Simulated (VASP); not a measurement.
# ScAg4 (I4/m) in VASP: single point with r2SCAN

Aim: the single point of ScAg4 with r2SCAN.

Everything below comes from runs of VASP 6.6.1. Logs are shortened: lines on timing, memory, paths and dates and some standing lists are left out, and cuts for length are marked.

### 1 The cell of the first run

It takes space group I4/m (No. 87, tetragonal). Conventional cell: a = 6.627 Å, b = 6.627 Å, c = 4.043 Å, α = 90.00°, β = 90.00°, γ = 90.00°. Ag (site symmetry m) has 9 Ag at 2.91 to 2.97 Å and 3 Sc at 2.91 to 2.96 Å within 3.8 Å. Within 3.8 Å of Sc (site symmetry 4/m) lie 12 Ag at 2.91 to 2.96 Å.

### 2 Single point, r2SCAN

POSCAR

```
ScAg4
1.0
   -3.3136268327      3.3136268327      2.0215719622
    3.3136268327     -3.3136268327      2.0215719622
    3.3136268327      3.3136268327     -2.0215719622
Ag Sc
4 1
Direct
    0.3999136903      0.1994850507      0.5993987411
    0.1994850507      0.6000863097      0.7995713604
    0.6000863097      0.8005149493      0.4006012589
    0.8005149493      0.3999136903      0.2004286396
    0.0000000000      0.0000000000      0.0000000000
```

INCAR.step1

```
ALGO = Normal
EDIFF = 1E-4
ENCUT = 520
GGA = PE
ISMEAR = -1
LASPH = True
LCHARG = False
LREAL = False
LWAVE = True
NBANDS = 36
NELM = 60
PREC = Accurate
SIGMA = 0.1
```

INCAR.step2

```
ALGO = Normal
EDIFF = 1E-6
ENCUT = 520
ISIF = 2
ISMEAR = -1
ISTART = 1
LASPH = True
LCHARG = True
LELF = True
LMIXTAU = True
LREAL = False
LVHAR = True
LWAVE = False
METAGGA = R2SCAN
NBANDS = 36
NELM = 60
PREC = Accurate
SIGMA = 0.1
```

KPOINTS

```
k-points
0
Gamma
  6 6 6
```

Potentials or basis: VASP PAW PBE potentials, release 64 (Ag, Sc_sv).

Command:

```bash
cat potpaw_PBE.64/Ag/POTCAR potpaw_PBE.64/Sc_sv/POTCAR > POTCAR
cp INCAR.step1 INCAR
mpirun -np 1 vasp_std > vasp.out
cp INCAR.step2 INCAR
mpirun -np 1 vasp_std > vasp.out
```

OUTCAR:

```text
EDIFF = 1E-6
   ENCUT = 520
   ISIF = 2
   ISMEAR = -1
   ISTART = 1
   LASPH = True
   LREAL = False
   METAGGA = R2SCAN
   NELM = 60
   PREC = Accurate

 ion  position               nearest neighbor table
   1  0.400  0.199  0.599-   2 2.91   2 2.91   4 2.91   4 2.91   3 2.91   3 2.91   5 2.91   5 2.91
                             3 2.96   5 2.96   4 2.97   2 2.97
   2  0.199  0.600  0.800-   1 2.91   1 2.91   3 2.91   3 2.91   4 2.91   4 2.91   5 2.91   5 2.91
                             4 2.96   5 2.96   3 2.97   1 2.97
   3  0.600  0.801  0.401-   4 2.91   4 2.91   2 2.91   2 2.91   1 2.91   1 2.91   5 2.91   5 2.91
                             1 2.96   5 2.96   2 2.97   4 2.97
   4  0.801  0.400  0.200-   3 2.91   3 2.91   1 2.91   1 2.91   2 2.91   2 2.91   5 2.91   5 2.91
                             2 2.96   5 2.96   1 2.97   3 2.97
   5  0.000  0.000  0.000-   1 2.91   3 2.91   3 2.91   1 2.91   2 2.91   4 2.91   2 2.91   4 2.91
                             4 2.96   2 2.96   3 2.96   1 2.96

  LATTYP: Found a body centered tetragonal cell.
 ALAT       =     6.6272536654
 C/A-ratio  =     0.6100783414

  Lattice vectors:

 A1 = (  -3.3136268327,   3.3136268327,   2.0215719622)
 A2 = (   3.3136268327,  -3.3136268327,   2.0215719622)
 A3 = (   3.3136268327,   3.3136268327,  -2.0215719622)

Analysis of symmetry for initial positions (statically):
=====================================================================
 Subroutine PRICEL returns:
 Original cell was already a primitive cell.

 Routine SETGRP: Setting up the symmetry group for a
 body centered tetragonal supercell.

 Subroutine GETGRP returns: Found  8 space group operations
 (whereof  8 operations were pure point group operations)
 out of a pool of 16 trial point group operations.

The static configuration has the point symmetry C_4h.

Analysis of symmetry for dynamics (positions and initial velocities):
=====================================================================
 Subroutine PRICEL returns:
 Original cell was already a primitive cell.

 Routine SETGRP: Setting up the symmetry group for a
 body centered tetragonal supercell.

 Subroutine GETGRP returns: Found  8 space group operations
 (whereof  8 operations were pure point group operations)
 out of a pool of 16 trial point group operations.

The dynamic configuration has the point symmetry C_4h.

 Subroutine INISYM returns: Found  8 space group operations
 (whereof  8 operations are pure point group operations),
 and found     1 'primitive' translations

----------------------------------------------------------------------------------------

                                     Primitive cell

  volume of cell :      88.7884

  direct lattice vectors                    reciprocal lattice vectors
    -3.313626833  3.313626833  2.021571962     0.000000000  0.150892066  0.247332279
     3.313626833 -3.313626833  2.021571962     0.150892066  0.000000000  0.247332279
     3.313626833  3.313626833 -2.021571962     0.150892066  0.150892066  0.000000000

  length of vectors
     5.103626041  5.103626041  5.103626041     0.289726892  0.289726892  0.213393607

  position of ions in fractional coordinates (direct lattice)
     0.399913690  0.199485051  0.599398741
     0.199485051  0.600086310  0.799571360
     0.600086310  0.800514949  0.400601259
     0.800514949  0.399913690  0.200428640
     0.000000000  0.000000000  0.000000000

  ion indices of the primitive-cell ions
   primitive index   ion index
                 1           1
                 2           2
                 3           3
                 4           4
                 5           5

----------------------------------------------------------------------------------------

 KPOINTS: k-points

Automatic generation of k-mesh.
 Grid dimensions read from file:
 generate k-points for:    6    6    6

 Generating k-lattice:

  Cartesian coordinates                     Fractional coordinates (reciprocal lattice)
     0.000000000  0.025148678  0.041222046     0.166666667  0.000000000 -0.000000000
     0.025148678  0.000000000  0.041222046     0.000000000  0.166666667 -0.000000000
     0.025148678  0.025148678  0.000000000     0.000000000  0.000000000  0.166666667

  Length of vectors
     0.048287815  0.048287815  0.035565601

  Shift w.r.t. Gamma in fractional coordinates (k-lattice)
     0.000000000  0.000000000  0.000000000

 Subroutine IBZKPT returns following result:
 ===========================================

 Found     36 irreducible k-points:

 Following reciprocal coordinates:
            Coordinates               Weight
  0.000000  0.000000  0.000000      1.000000
  0.166667  0.000000  0.000000      8.000000
  0.333333 -0.000000  0.000000      8.000000
  0.500000 -0.000000  0.000000      4.000000
  0.166667  0.166667  0.000000      8.000000
  0.333333  0.166667  0.000000      8.000000
[... 16 lines left out ...]
 -0.333333  0.333333 -0.166667      4.000000
 -0.166667  0.333333  0.166667      8.000000
 [... further k-points ...]
   k-points           NKPTS =     36   k-points in BZ     NKDIM =     36   number of bands    NBANDS=     36
   number of dos      NEDOS =    301   number of ions     NIONS =      5
   total plane-waves  NPLWV =  64000
   dimension x,y,z NGX =    40 NGY =   40 NGZ =   40
   dimension x,y,z NGXF=    80 NGYF=   80 NGZF=   80
   ions per type =               4   1
   NGX,Y,Z   is equivalent  to a cutoff of  13.03, 13.03, 13.03 a.u.
   NGXF,Y,Z  is equivalent  to a cutoff of  26.06, 26.06, 26.06 a.u.
 SYSTEM =  unknown system
   PREC   = accura    normal or accurate (medium, high low for compatibility)
   ISTART =      1    job   : 0-new  1-cont  2-samecut
   ICHARG =      0    charge: 1-file 2-atom 10-const
   ISPIN  =      1    spin polarized calculation?
   LNONCOLLINEAR =      F non collinear calculations
   LSORBIT =      F    spin-orbit coupling
   LASPH  =      T    aspherical Exc in radial PAW
   ENCUT  =  520.0 eV  38.22 Ry    6.18 a.u.   9.49  9.49  9.49*2*pi/ulx,y,z
   NELM   =     60;   NELMIN=  2; NELMDL=  0     # of ELM steps
   EDIFF  = 0.1E-05   stopping-criterion for ELM
   LREAL  =      F    real-space projection
   EDIFFG = 0.1E-04   stopping-criterion for IOM
   NSW    =      0    number of steps for IOM
   IBRION =     -1    ionic relax: 0-MD 1-quasi-New 2-CG
   NFREE  =      0    steps in history (QN), initial steepest desc. (CG)
   ISIF   =      2    stress and relaxation
   ISYM   =      2    0-nonsym 1-usesym 2-fastsym
   POTIM  = 0.5000    time-step for ionic-motion
   TEBEG  =    0.0;   TEEND  =   0.0 temperature during run
   PSTRESS=    0.0 pullay stress
   NELECT =      55.0000    total number of electrons
   NUPDOWN=      -1.0000    fix difference up-down
   EMIN   =  10.00;   EMAX   =-10.00  energy-range for DOS
   EFERMI =   0.00;   METHOD = LEGACY
   ISMEAR =    -1;   SIGMA  =   0.10  broadening in eV -4-tet -1-fermi 0-gaus
   EFERMI_NEDOS =   21; number of points for ismear=-14 and -15
   IALGO  =     38    algorithm
   IMIX   =      4    mixing-type and parameters
     AMIX     =   0.40;   BMIX     =  1.00
     AMIX_MAG =   1.60;   BMIX_MAG =  1.00
  volume/ion in A,a.u.               =      17.76       119.83
  Fermi-wavevector in a.u.,A,eV,Ry     =   1.395544  2.637196 26.497940  1.947544
  Thomas-Fermi vector in A             =   2.518986
   LORBIT       =      0    0 simple, 1 ext, 2 COOP (PROOUT), +10 PAW based schemes
   METAGGA = R2SCAN    functional components
   LHFCALC =     F    Hartree Fock is set to
   AEXX    =    0.0000 exact exchange contribution
   IVDW    =     0    specifies the selected vdW correction
   LEPSILON=     F    determine dielectric tensor
   LRPA    =     F    only Hartree local field effects (RPA)
 non-spin polarized calculation
  energy-cutoff  :      520.00
  volume of cell :       88.79
 maximum number of plane-waves:      2423
 NGX is ok and might be reduce to    40
   NGX = 19   NGY = 19   NGZ = 19

 number of electron      55.0000017 magnetization

 Free energy of the ion-electron system (eV)
  ---------------------------------------------------
  ext. energy  EPLUGINS =         0.00000000
  ---------------------------------------------------
  free energy    TOTEN  =       -97.77460307 eV

  energy without entropy =      -97.71111447  energy(sigma->0) =      -97.74285877

 E-fermi :   7.8305     XC(G=0): -12.7098

 val. band max:        7.8290248215   @ k =   0.1667   0.0000   0.0000
 cond. band min:       7.8699594082   @ k =   0.1667   0.1667   0.0000
 fundamental gap:      0.0409345866
 Fermi energy:         7.8305355407

 k-point     1 :       0.0000    0.0000    0.0000
  band No.  band energies     occupation
      1     -44.3982      2.00000
      2     -22.0842      2.00000
      3     -22.0842      2.00000
      4     -22.0140      2.00000
      5      -0.0148      2.00000
      6       1.6974      2.00000
[... 28 lines left out ...]
     35      15.5474      0.00000
     36      16.2462      0.00000

 k-point     2 :       0.1667    0.0000    0.0000
  band No.  band energies     occupation
      1     -44.3978      2.00000
      2     -22.0839      2.00000
      3     -22.0839      2.00000
      4     -22.0202      2.00000
      5       0.4001      2.00000
      6       1.6067      2.00000
[... 28 lines left out ...]
     35      13.1814      0.00000
     36      13.9274      0.00000

 k-point     3 :       0.3333   -0.0000    0.0000
  band No.  band energies     occupation
      1     -44.3972      2.00000
      2     -22.0835      2.00000
      3     -22.0834      2.00000
      4     -22.0325      2.00000
      5       1.3273      2.00000
      6       1.4336      2.00000
[... 28 lines left out ...]
     35      13.2259      0.00000
     36      13.9759      0.00000
[... 742 lines left out ...]
 k-point    23 :      -0.3333    0.3333   -0.1667
  band No.  band energies     occupation
      1     -44.3980      2.00000
      2     -22.0863      2.00000
      3     -22.0843      2.00000
      4     -22.0136      2.00000
      5       1.0175      2.00000
      6       1.2765      2.00000
[... 28 lines left out ...]
     35      13.8518      0.00000
     36      15.7044      0.00000

 k-point    24 :      -0.1667    0.3333    0.1667
  band No.  band energies     occupation
      1     -44.3977      2.00000
      2     -22.0848      2.00000
      3     -22.0847      2.00000
      4     -22.0198      2.00000
      5       1.1279      2.00000
      6       1.4744      2.00000
[... 28 lines left out ...]
     35      14.3354      0.00000
     36      15.1999      0.00000

 [... further k-points ...]

------------------------ aborting loop because EDIFF is reached ----------------------------------------

  FORCE on cell =-STRESS in cart. coord.  units (eV):
  Direction    XX          YY          ZZ          XY          YZ          ZX
  --------------------------------------------------------------------------------------
  -------------------------------------------------------------------------------------
  Total        0.1289321      0.1289321      0.1267518      0.0000019      0.0000000      0.0000000
  in kB        2.3265649      2.3265649      2.2872226      0.0000335      0.0000000      0.0000000
  external PRESSURE =       2.3134508 kB  Pullay stress =       0.0000000 kB

 VOLUME and BASIS-vectors are now :
 -----------------------------------------------------------------------------
  energy-cutoff  :      520.00
  volume of cell :       88.79
      direct lattice vectors                 reciprocal lattice vectors
    -3.313626833  3.313626833  2.021571962     0.000000000  0.150892066  0.247332279
     3.313626833 -3.313626833  2.021571962     0.150892066  0.000000000  0.247332279
     3.313626833  3.313626833 -2.021571962     0.150892066  0.150892066  0.000000000

 POSITION                                       TOTAL-FORCE (eV/Angst)
 -----------------------------------------------------------------------------------
      1.32204      2.65033     -0.00000        -0.005359      0.002419      0.000000
      3.97692      1.32204      0.00000        -0.002419     -0.005359      0.000000
      1.99159      0.66330      2.02157         0.005359     -0.002419     -0.000000
     -0.66330      1.99159      2.02157         0.002419      0.005359     -0.000000
      0.00000      0.00000      0.00000         0.000000      0.000000      0.000000
 -----------------------------------------------------------------------------------
    total drift:                               -0.000000     -0.000000     -0.000000

  FREE ENERGIE OF THE ION-ELECTRON SYSTEM (eV)
  ---------------------------------------------------
  free  energy   TOTEN  =       -97.7746030696 eV

  energy  without entropy=      -97.7111144655  energy(sigma->0) =      -97.74285877
```

Wall time 7.8 min (1 thread of Intel Xeon 8259CL, shared host); peak memory 0.31 GiB.

What came out:

| Quantity | Value |
| --- | --- |
| Free energy | -97.7746 eV |
| Pressure | 0.2 GPa |
| Largest force | 0.006 eV/Å |
| Band gap on the k mesh | zero (an odd number of electrons rules out a gap without spin polarisation) |

Forces on the atoms (eV/Å):
```
Ag  -0.005  0.002  0.000
Ag  -0.002 -0.005  0.000
Ag   0.005 -0.002  0.000
Ag   0.002  0.005  0.000
Sc   0.000  0.000  0.000
```

Caveat: the PAW data sets were made with another functional, which shifts forces and pressure a little.
